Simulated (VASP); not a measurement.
# Lu2CdS4 (Fd-3m) in VASP: single point with PBEsol

Aim: the single point of Lu2CdS4 with PBEsol.

Everything below comes from runs of VASP 6.6.1. Logs are shortened: lines on timing, memory, paths and dates and some standing lists are left out, and cuts for length are marked.

**1. The cell of the first run**

It takes space group Fd-3m (No. 227, cubic). Conventional cell: a = 10.958 Å, b = 10.958 Å, c = 10.958 Å, α = 90.00°, β = 90.00°, γ = 90.00°. Within 3.5 Å of Lu (site symmetry -3m) lie 6 S at 2.66 Å. Within 3.3 Å of Cd (site symmetry -43m) lie 4 S at 2.52 Å. Within 3.3 Å of S (site symmetry 3m) lie 1 Cd at 2.52 Å and 3 Lu at 2.66 Å.

**2. Single point, PBEsol**

INCAR

```
SYSTEM = Lu2CdS4
PREC = Accurate
ENCUT = 520
EDIFF = 1E-7
ISMEAR = -1
SIGMA = 0.01
LREAL = .FALSE.
LASPH = .TRUE.
NELM = 100
ALGO = Normal
ISIF = 2
LWAVE = .FALSE.
LCHARG = .FALSE.
GGA = PS
NBANDS = 99
```

KPOINTS

```
Automatic mesh
0
G
  4 4 4
  0 0 0
```

POSCAR

```
Lu2CdS4
1.0
    0.0000000000      5.4789360426      5.4789360426
    5.4789360426      0.0000000000      5.4789360426
    5.4789360426      5.4789360426      0.0000000000
Lu Cd S
4 2 8
Direct
    0.1250000000      0.6250000000      0.6250000000
    0.6250000000      0.6250000000      0.6250000000
    0.6250000000      0.1250000000      0.6250000000
    0.6250000000      0.6250000000      0.1250000000
    0.0000000000      0.0000000000      0.0000000000
    0.2500000000      0.2500000000      0.2500000000
    0.8670537152      0.8670537152      0.8670537152
    0.8511611456      0.3829462848      0.3829462848
    0.3829462848      0.3829462848      0.8511611456
    0.3829462848      0.8511611456      0.3829462848
    0.8670537152      0.8670537152      0.3988388544
    0.8670537152      0.3988388544      0.8670537152
    0.3829462848      0.3829462848      0.3829462848
    0.3988388544      0.8670537152      0.8670537152
```

Potentials or basis: VASP PAW PBE potentials, release 64 (Lu, Cd, S).

The run is started by

```bash
cat potpaw_PBE.64/Lu/POTCAR potpaw_PBE.64/Cd/POTCAR potpaw_PBE.64/S/POTCAR > POTCAR
mpirun -np 1 vasp_std > vasp.out
```

OUTCAR:

```text
SYSTEM = Lu2CdS4
   PREC = Accurate
   ENCUT = 520
   EDIFF = 1E-7
   ISMEAR = -1
   LREAL = .FALSE.
   LASPH = .TRUE.
   NELM = 100
   ISIF = 2
   GGA = PS

 ion  position               nearest neighbor table
   1  0.125  0.625  0.625-   7 2.66   9 2.66  10 2.66  11 2.66  12 2.66  13 2.66
   2  0.625  0.625  0.625-   8 2.66   9 2.66  10 2.66  11 2.66  12 2.66  14 2.66
   3  0.625  0.125  0.625-   7 2.66   8 2.66   9 2.66  11 2.66  13 2.66  14 2.66
   4  0.625  0.625  0.125-   7 2.66   8 2.66  10 2.66  12 2.66  13 2.66  14 2.66
   5  0.000  0.000  0.000-   7 2.52  11 2.52  12 2.52  14 2.52
   6  0.250  0.250  0.250-  13 2.52   9 2.52  10 2.52   8 2.52
   7  0.867  0.867  0.867-   5 2.52   3 2.66   4 2.66   1 2.66
   8  0.851  0.383  0.383-   6 2.52   3 2.66   4 2.66   2 2.66
   9  0.383  0.383  0.851-   6 2.52   2 2.66   3 2.66   1 2.66
  10  0.383  0.851  0.383-   6 2.52   2 2.66   4 2.66   1 2.66
  11  0.867  0.867  0.399-   5 2.52   2 2.66   3 2.66   1 2.66
  12  0.867  0.399  0.867-   5 2.52   2 2.66   4 2.66   1 2.66
  13  0.383  0.383  0.383-   6 2.52   3 2.66   4 2.66   1 2.66
  14  0.399  0.867  0.867-   5 2.52   3 2.66   4 2.66   2 2.66

  LATTYP: Found a face centered cubic cell.
 ALAT       =    10.9578720852

  Lattice vectors:

 A1 = (   0.0000000000,   5.4789360426,   5.4789360426)
 A2 = (   5.4789360426,   0.0000000000,   5.4789360426)
 A3 = (   5.4789360426,   5.4789360426,   0.0000000000)

Analysis of symmetry for initial positions (statically):
=====================================================================
 Subroutine PRICEL returns:
 Original cell was already a primitive cell.

 Routine SETGRP: Setting up the symmetry group for a
 face centered cubic supercell.

 Subroutine GETGRP returns: Found 48 space group operations
 (whereof 24 operations were pure point group operations)
 out of a pool of 48 trial point group operations.

The static configuration has the point symmetry T_d .
 The point group associated with its full space group is O_h .

Analysis of symmetry for dynamics (positions and initial velocities):
=====================================================================
 Subroutine PRICEL returns:
 Original cell was already a primitive cell.

 Routine SETGRP: Setting up the symmetry group for a
 face centered cubic supercell.

 Subroutine GETGRP returns: Found 48 space group operations
 (whereof 24 operations were pure point group operations)
 out of a pool of 48 trial point group operations.

The dynamic configuration has the point symmetry T_d .
 The point group associated with its full space group is O_h .

 Subroutine INISYM returns: Found 48 space group operations
 (whereof 24 operations are pure point group operations),
 and found     1 'primitive' translations

----------------------------------------------------------------------------------------

                                     Primitive cell

  volume of cell :     328.9415

  direct lattice vectors                    reciprocal lattice vectors
     0.000000000  5.478936043  5.478936043    -0.091258594  0.091258594  0.091258594
     5.478936043  0.000000000  5.478936043     0.091258594 -0.091258594  0.091258594
     5.478936043  5.478936043  0.000000000     0.091258594  0.091258594 -0.091258594

  length of vectors
     7.748385659  7.748385659  7.748385659     0.158064521  0.158064521  0.158064521

  position of ions in fractional coordinates (direct lattice)
     0.125000000  0.625000000  0.625000000
     0.625000000  0.625000000  0.625000000
     0.625000000  0.125000000  0.625000000
     0.625000000  0.625000000  0.125000000
     0.000000000  0.000000000  0.000000000
     0.250000000  0.250000000  0.250000000
     0.867053715  0.867053715  0.867053715
     0.851161146  0.382946285  0.382946285
     0.382946285  0.382946285  0.851161146
     0.382946285  0.851161146  0.382946285
     0.867053715  0.867053715  0.398838854
     0.867053715  0.398838854  0.867053715
     0.382946285  0.382946285  0.382946285
     0.398838854  0.867053715  0.867053715

  ion indices of the primitive-cell ions
   primitive index   ion index
                 1           1
                 2           2
                 3           3
                 4           4
                 5           5
                 6           6
                 7           7
                 8           8
                 9           9
                10          10
                11          11
                12          12
                13          13
                14          14

----------------------------------------------------------------------------------------

 KPOINTS: Automatic mesh

Automatic generation of k-mesh.
 Grid dimensions read from file:
 generate k-points for:    4    4    4

 Generating k-lattice:

  Cartesian coordinates                     Fractional coordinates (reciprocal lattice)
    -0.022814649  0.022814649  0.022814649     0.250000000  0.000000000  0.000000000
     0.022814649 -0.022814649  0.022814649     0.000000000  0.250000000  0.000000000
     0.022814649  0.022814649 -0.022814649     0.000000000  0.000000000  0.250000000

  Length of vectors
     0.039516130  0.039516130  0.039516130

  Shift w.r.t. Gamma in fractional coordinates (k-lattice)
     0.000000000  0.000000000  0.000000000

 Subroutine IBZKPT returns following result:
 ===========================================

 Found      8 irreducible k-points:

 Following reciprocal coordinates:
            Coordinates               Weight
  0.000000  0.000000  0.000000      1.000000
  0.250000  0.000000  0.000000      8.000000
  0.500000  0.000000  0.000000      4.000000
  0.250000  0.250000  0.000000      6.000000
  0.500000  0.250000  0.000000     24.000000
 -0.250000  0.250000  0.000000     12.000000
  0.500000  0.500000  0.000000      3.000000
 -0.250000  0.500000  0.250000      6.000000
   k-points           NKPTS =      8   k-points in BZ     NKDIM =      8   number of bands    NBANDS=     99
   number of dos      NEDOS =    301   number of ions     NIONS =     14
   total plane-waves  NPLWV = 216000
   dimension x,y,z NGX =    60 NGY =   60 NGZ =   60
   dimension x,y,z NGXF=   120 NGYF=  120 NGZF=  120
   ions per type =               4   2   8
   NGX,Y,Z   is equivalent  to a cutoff of  12.87, 12.87, 12.87 a.u.
   NGXF,Y,Z  is equivalent  to a cutoff of  25.75, 25.75, 25.75 a.u.
 SYSTEM =  Lu2CdS4
   PREC   = accura    normal or accurate (medium, high low for compatibility)
   ISTART =      0    job   : 0-new  1-cont  2-samecut
   ICHARG =      2    charge: 1-file 2-atom 10-const
   ISPIN  =      1    spin polarized calculation?
   LNONCOLLINEAR =      F non collinear calculations
   LSORBIT =      F    spin-orbit coupling
   LASPH  =      T    aspherical Exc in radial PAW
   ENCUT  =  520.0 eV  38.22 Ry    6.18 a.u.  14.41 14.41 14.41*2*pi/ulx,y,z
   NELM   =    100;   NELMIN=  2; NELMDL= -5     # of ELM steps
   EDIFF  = 0.1E-06   stopping-criterion for ELM
   LREAL  =      F    real-space projection
   EDIFFG = 0.1E-05   stopping-criterion for IOM
   NSW    =      0    number of steps for IOM
   IBRION =     -1    ionic relax: 0-MD 1-quasi-New 2-CG
   NFREE  =      0    steps in history (QN), initial steepest desc. (CG)
   ISIF   =      2    stress and relaxation
   ISYM   =      2    0-nonsym 1-usesym 2-fastsym
   POTIM  = 0.5000    time-step for ionic-motion
   TEBEG  =    0.0;   TEEND  =   0.0 temperature during run
   PSTRESS=    0.0 pullay stress
   NELECT =     172.0000    total number of electrons
   NUPDOWN=      -1.0000    fix difference up-down
   EMIN   =  10.00;   EMAX   =-10.00  energy-range for DOS
   EFERMI =   0.00;   METHOD = LEGACY
   ISMEAR =    -1;   SIGMA  =   0.01  broadening in eV -4-tet -1-fermi 0-gaus
   EFERMI_NEDOS =   21; number of points for ismear=-14 and -15
   IALGO  =     38    algorithm
   IMIX   =      4    mixing-type and parameters
     AMIX     =   0.40;   BMIX     =  1.00
     AMIX_MAG =   1.60;   BMIX_MAG =  1.00
  volume/ion in A,a.u.               =      23.50       158.56
  Fermi-wavevector in a.u.,A,eV,Ry     =   1.318899  2.492357 23.667247  1.739494
  Thomas-Fermi vector in A             =   2.448835
   LORBIT       =      0    0 simple, 1 ext, 2 COOP (PROOUT), +10 PAW based schemes
   GGA     = PS    functional components
   LHFCALC =     F    Hartree Fock is set to
   AEXX    =    0.0000 exact exchange contribution
   IVDW    =     0    specifies the selected vdW correction
   LEPSILON=     F    determine dielectric tensor
   LRPA    =     F    only Hartree local field effects (RPA)
 non-spin polarized calculation
  energy-cutoff  :      520.00
  volume of cell :      328.94
 maximum number of plane-waves:      8904
 NGX is ok and might be reduce to    60
   NGX = 29   NGY = 29   NGZ = 29

 number of electron     172.0000029 magnetization

 Free energy of the ion-electron system (eV)
  ---------------------------------------------------
  ext. energy  EPLUGINS =         0.00000000
  ---------------------------------------------------
  free energy    TOTEN  =       -80.32067185 eV

  energy without entropy =      -80.32067185  energy(sigma->0) =      -80.32067185

 E-fermi :   2.3682     XC(G=0):  -9.9356

 val. band max:        2.0065082252   @ k =   0.0000   0.0000   0.0000
 cond. band min:       2.9492555177   @ k =   0.0000   0.0000   0.0000
 fundamental gap:      0.9427472925
 Fermi energy:         2.3681763719

 k-point     1 :       0.0000    0.0000    0.0000
  band No.  band energies     occupation
      1     -52.9769      2.00000
      2     -52.9725      2.00000
      3     -52.9725      2.00000
      4     -52.9725      2.00000
      5     -23.8654      2.00000
      6     -23.7558      2.00000
[... 797 lines left out ...]
     97       6.9487      0.00000
     98       6.9525      0.00000
 [bands above 98 left out]

------------------------ aborting loop because EDIFF is reached ----------------------------------------

  FORCE on cell =-STRESS in cart. coord.  units (eV):
  Direction    XX          YY          ZZ          XY          YZ          ZX
  --------------------------------------------------------------------------------------
  -------------------------------------------------------------------------------------
  Total        0.5408223      0.5408223      0.5408223     -0.0000000      0.0000000     -0.0000000
  in kB        2.6341863      2.6341863      2.6341863     -0.0000000      0.0000000     -0.0000000
  external PRESSURE =       2.6341863 kB  Pullay stress =       0.0000000 kB

 VOLUME and BASIS-vectors are now :
 -----------------------------------------------------------------------------
  energy-cutoff  :      520.00
  volume of cell :      328.94
      direct lattice vectors                 reciprocal lattice vectors
     0.000000000  5.478936043  5.478936043    -0.091258594  0.091258594  0.091258594
     5.478936043  0.000000000  5.478936043     0.091258594 -0.091258594  0.091258594
     5.478936043  5.478936043  0.000000000     0.091258594  0.091258594 -0.091258594

 POSITION                                       TOTAL-FORCE (eV/Angst)
 -----------------------------------------------------------------------------------
      6.84867      4.10920      4.10920        -0.000000     -0.000000     -0.000000
      6.84867      6.84867      6.84867        -0.000000      0.000000     -0.000000
      4.10920      6.84867      4.10920        -0.000000      0.000000     -0.000000
      4.10920      4.10920      6.84867        -0.000000      0.000000     -0.000000
      0.00000      0.00000      0.00000        -0.000000     -0.000000     -0.000000
      2.73947      2.73947      2.73947        -0.000000      0.000000     -0.000000
      9.50106      9.50106      9.50106        -0.000153     -0.000153     -0.000153
      4.19628      6.76160      6.76160         0.000153     -0.000153     -0.000153
      6.76160      6.76160      4.19628        -0.000153     -0.000153      0.000153
      6.76160      4.19628      6.76160        -0.000153      0.000153     -0.000153
      6.93574      6.93574      9.50106         0.000153      0.000153     -0.000153
      6.93574      9.50106      6.93574         0.000153     -0.000153      0.000153
      4.19628      4.19628      4.19628         0.000153      0.000153      0.000153
      9.50106      6.93574      6.93574        -0.000153      0.000153      0.000153
 -----------------------------------------------------------------------------------
    total drift:                                0.000000      0.000000      0.000000

  FREE ENERGIE OF THE ION-ELECTRON SYSTEM (eV)
  ---------------------------------------------------
  free  energy   TOTEN  =       -80.3206718519 eV

  energy  without entropy=      -80.3206718519  energy(sigma->0) =      -80.32067185
```

Wall time 8.4 min (1 thread of Intel Xeon Platinum 8375C at 2.90GHz (Ice Lake), shared host); peak memory 0.61 GiB.

What came out:

```yaml
Free_energy: -80.3207 eV
Pressure: 0.3 GPa
Band_gap_on_the_k_mesh: 0.94 eV
```

Caveat: the PAW data sets were made with another functional, which shifts forces and pressure a little; spin-orbit coupling is left out, which moves the levels of the heavy elements.
